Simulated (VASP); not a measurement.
# ScGa3 (Pm-3m) in VASP: notebook, part 2 of 2

VASP 6.6.1.

## (3) Single point, r2SCAN

The input, POSCAR:

```
ScGa3
1.0
    4.0950000000      0.0000000000      0.0000000000
    0.0000000000      4.0950000000      0.0000000000
    0.0000000000      0.0000000000      4.0950000000
Sc Ga
1 3
Direct
    0.0000000000      0.0000000000      0.0000000000
    0.0000000000      0.5000000000      0.5000000000
    0.5000000000      0.0000000000      0.5000000000
    0.5000000000      0.5000000000      0.0000000000
```

The input, INCAR.step1:

```
SYSTEM = ScGa3
PREC = Accurate
ENCUT = 520
ISMEAR = 1
SIGMA = 0.1
LREAL = .False.
LASPH = .True.
NELM = 100
NBANDS = 33
GGA = PE
ALGO = Normal
EDIFF = 1E-4
LWAVE = .True.
LCHARG = .False.
```

The input, INCAR.step2:

```
SYSTEM = ScGa3
PREC = Accurate
ENCUT = 520
EDIFF = 1E-6
ISMEAR = 1
SIGMA = 0.1
LREAL = .False.
LASPH = .True.
NELM = 100
ALGO = Normal
ISIF = 2
LWAVE = .False.
LCHARG = .True.
METAGGA = R2SCAN
LMIXTAU = .True.
LELF = .True.
LVHAR = .True.
NBANDS = 33
ISTART = 1
```

The input, KPOINTS:

```
regular mesh
0
Gamma
  5 5 5
  0 0 0
```

Potentials or basis: VASP PAW PBE potentials, release 64 (Sc_sv, Ga_d).

Launch:

```console
$ cat potpaw_PBE.64/Sc_sv/POTCAR potpaw_PBE.64/Ga_d/POTCAR > POTCAR
$ cp INCAR.step1 INCAR
$ mpirun -np 1 vasp_std > vasp.out
$ cp INCAR.step2 INCAR
$ mpirun -np 1 vasp_std > vasp.out
```

OUTCAR:

```text
SYSTEM = ScGa3
   PREC = Accurate
   ENCUT = 520
   EDIFF = 1E-6
   ISMEAR = 1
   LREAL = .False.
   LASPH = .True.
   NELM = 100
   ISIF = 2
   METAGGA = R2SCAN
   ISTART = 1

 ion  position               nearest neighbor table
   1  0.000  0.000  0.000-   2 2.90   3 2.90   4 2.90   2 2.90   3 2.90   2 2.90   4 2.90   2 2.90
                             3 2.90   4 2.90   3 2.90   4 2.90
   2  0.000  0.500  0.500-   1 2.90   3 2.90   4 2.90   1 2.90   4 2.90   1 2.90   3 2.90   1 2.90
                             3 2.90   4 2.90   4 2.90   3 2.90
   3  0.500  0.000  0.500-   1 2.90   2 2.90   4 2.90   1 2.90   4 2.90   2 2.90   4 2.90   4 2.90
                             1 2.90   2 2.90   1 2.90   2 2.90
   4  0.500  0.500  0.000-   1 2.90   2 2.90   3 2.90   2 2.90   3 2.90   1 2.90   3 2.90   3 2.90
                             1 2.90   2 2.90   2 2.90   1 2.90

  LATTYP: Found a simple cubic cell.
 ALAT       =     4.0950000000

  Lattice vectors:

 A1 = (   4.0950000000,   0.0000000000,   0.0000000000)
 A2 = (   0.0000000000,   4.0950000000,   0.0000000000)
 A3 = (   0.0000000000,   0.0000000000,   4.0950000000)

Analysis of symmetry for initial positions (statically):
=====================================================================
 Subroutine PRICEL returns:
 Original cell was already a primitive cell.

 Routine SETGRP: Setting up the symmetry group for a
 simple cubic supercell.

 Subroutine GETGRP returns: Found 48 space group operations
 (whereof 48 operations were pure point group operations)
 out of a pool of 48 trial point group operations.

The static configuration has the point symmetry O_h .

Analysis of symmetry for dynamics (positions and initial velocities):
=====================================================================
 Subroutine PRICEL returns:
 Original cell was already a primitive cell.

[... 112 lines left out ...]
   EFERMI_NEDOS =   21; number of points for ismear=-14 and -15
   IALGO  =     38    algorithm
   IMIX   =      4    mixing-type and parameters
     AMIX     =   0.40;   BMIX     =  1.00
     AMIX_MAG =   1.60;   BMIX_MAG =  1.00
  volume/ion in A,a.u.               =      17.17       115.85
  Fermi-wavevector in a.u.,A,eV,Ry     =   1.472802  2.783192 29.513005  2.169145
  Thomas-Fermi vector in A             =   2.587772
   LORBIT       =      0    0 simple, 1 ext, 2 COOP (PROOUT), +10 PAW based schemes
   METAGGA = R2SCAN    functional components
   LHFCALC =     F    Hartree Fock is set to
   AEXX    =    0.0000 exact exchange contribution
   IVDW    =     0    specifies the selected vdW correction
   LEPSILON=     F    determine dielectric tensor
   LRPA    =     F    only Hartree local field effects (RPA)
 non-spin polarized calculation
 Methfessel and Paxton  Order N= 1 SIGMA  =   0.10
  energy-cutoff  :      520.00
  volume of cell :       68.67
 maximum number of plane-waves:      1863
   NGX = 15   NGY = 15   NGZ = 15

 number of electron      50.0000070 magnetization

 Free energy of the ion-electron system (eV)
  ---------------------------------------------------
  ext. energy  EPLUGINS =         0.00000000
  ---------------------------------------------------
  free energy    TOTEN  =       -47.78001947 eV

  energy without entropy =      -47.77843032  energy(sigma->0) =      -47.77948975

 E-fermi :   6.5028     XC(G=0): -12.6179

 val. band max:        6.1128004052   @ k =   0.4000   0.0000   0.0000
 cond. band min:       6.5271357958   @ k =   0.2000   0.2000   0.0000
 fundamental gap:      0.4143353906
 Fermi energy:         6.5027601368

 k-point     1 :       0.0000    0.0000    0.0000
  band No.  band energies     occupation
      1     -45.1063      2.00000
      2     -22.8163      2.00000
      3     -22.8163      2.00000
      4     -22.8163      2.00000
      5      -9.2661      2.00000
      6      -9.2571      2.00000
[... 349 lines left out ...]
     32      10.7327      0.00000
     33      15.7128      0.00000

------------------------ aborting loop because EDIFF is reached ----------------------------------------

  FORCE on cell =-STRESS in cart. coord.  units (eV):
  Direction    XX          YY          ZZ          XY          YZ          ZX
  --------------------------------------------------------------------------------------
  -------------------------------------------------------------------------------------
  Total       -0.5376858     -0.5376858     -0.5376858      0.0000000      0.0000000      0.0000000
  in kB      -12.5451953    -12.5451953    -12.5451953      0.0000000      0.0000000      0.0000000
  external PRESSURE =     -12.5451953 kB  Pullay stress =       0.0000000 kB

 VOLUME and BASIS-vectors are now :
 -----------------------------------------------------------------------------
  energy-cutoff  :      520.00
  volume of cell :       68.67
      direct lattice vectors                 reciprocal lattice vectors
     4.095000000  0.000000000  0.000000000     0.244200244  0.000000000  0.000000000
     0.000000000  4.095000000  0.000000000     0.000000000  0.244200244  0.000000000
     0.000000000  0.000000000  4.095000000     0.000000000  0.000000000  0.244200244

 POSITION                                       TOTAL-FORCE (eV/Angst)
 -----------------------------------------------------------------------------------
      0.00000      0.00000      0.00000         0.000000      0.000000      0.000000
      0.00000      2.04750      2.04750         0.000000      0.000000      0.000000
      2.04750      0.00000      2.04750         0.000000      0.000000      0.000000
      2.04750      2.04750      0.00000         0.000000      0.000000      0.000000
 -----------------------------------------------------------------------------------
    total drift:                                0.000000      0.000000     -0.000000

  FREE ENERGIE OF THE ION-ELECTRON SYSTEM (eV)
  ---------------------------------------------------
  free  energy   TOTEN  =       -47.7800194679 eV

  energy  without entropy=      -47.7784303215  energy(sigma->0) =      -47.77948975
```

OUTCAR.step1:

```text
SYSTEM = ScGa3
   PREC = Accurate
   ENCUT = 520
   ISMEAR = 1
   LREAL = .False.
   LASPH = .True.
[... 575 lines left out ...]
      0.00000      2.04750      2.04750         0.000000      0.000000      0.000000
      2.04750      0.00000      2.04750         0.000000      0.000000      0.000000
      2.04750      2.04750      0.00000         0.000000      0.000000      0.000000
 -----------------------------------------------------------------------------------
    total drift:                                0.000000      0.000000     -0.000000

  FREE ENERGIE OF THE ION-ELECTRON SYSTEM (eV)
  ---------------------------------------------------
  free  energy   TOTEN  =       -16.9547759458 eV

  energy  without entropy=      -16.9522004667  energy(sigma->0) =      -16.95391745
```

OSZICAR.step1:

```text
N       E                     dE             d eps       ncg     rms          rms(c)
DAV:   1     0.418282408047E+03    0.41828E+03   -0.23180E+04   676   0.270E+03
DAV:   2     0.302892047090E+02   -0.38799E+03   -0.37775E+03   660   0.604E+02
DAV:   3    -0.164405194128E+02   -0.46730E+02   -0.45770E+02   784   0.174E+02
DAV:   4    -0.179695414625E+02   -0.15290E+01   -0.15089E+01   854   0.356E+01
DAV:   5    -0.180167767041E+02   -0.47235E-01   -0.47212E-01   912   0.625E+00    0.803E+00
DAV:   6    -0.170318458368E+02    0.98493E+00   -0.30753E+00   847   0.141E+01    0.257E+00
DAV:   7    -0.169779065956E+02    0.53939E-01   -0.18973E-01   860   0.409E+00    0.168E+00
DAV:   8    -0.169553754527E+02    0.22531E-01   -0.56586E-02   880   0.197E+00    0.226E-01
DAV:   9    -0.169547539756E+02    0.62148E-03   -0.90744E-03   821   0.109E+00    0.671E-02
DAV:  10    -0.169547759458E+02   -0.21970E-04   -0.58448E-04   835   0.241E-01
   1 F= -.16954776E+02 E0= -.16953917E+02  d E =-.257548E-02
```

It used 140 s of CPU time on 1 thread of AMD EPYC 7R13 Processor (Zen 3) (shared host).

Results:

- Free energy: -47.7800 eV
- Pressure: -1.3 GPa
- Band gap on the k mesh: zero (band 25 reaches 6.58 eV, above the bottom of band 26 at 3.94 eV)

Levels at points of the mesh, in eV from the Fermi level:
| k point | band 23 | band 24 | band 25 | band 26 | band 27 | band 28 |
| --- | --- | --- | --- | --- | --- | --- |
| (0.00, 0.00, 0.00) | -2.28 | -2.28 | -2.28 | 1.76 | 1.76 | 1.76 |

Caveat: the PAW data sets were made with another functional, which shifts forces and pressure a little.
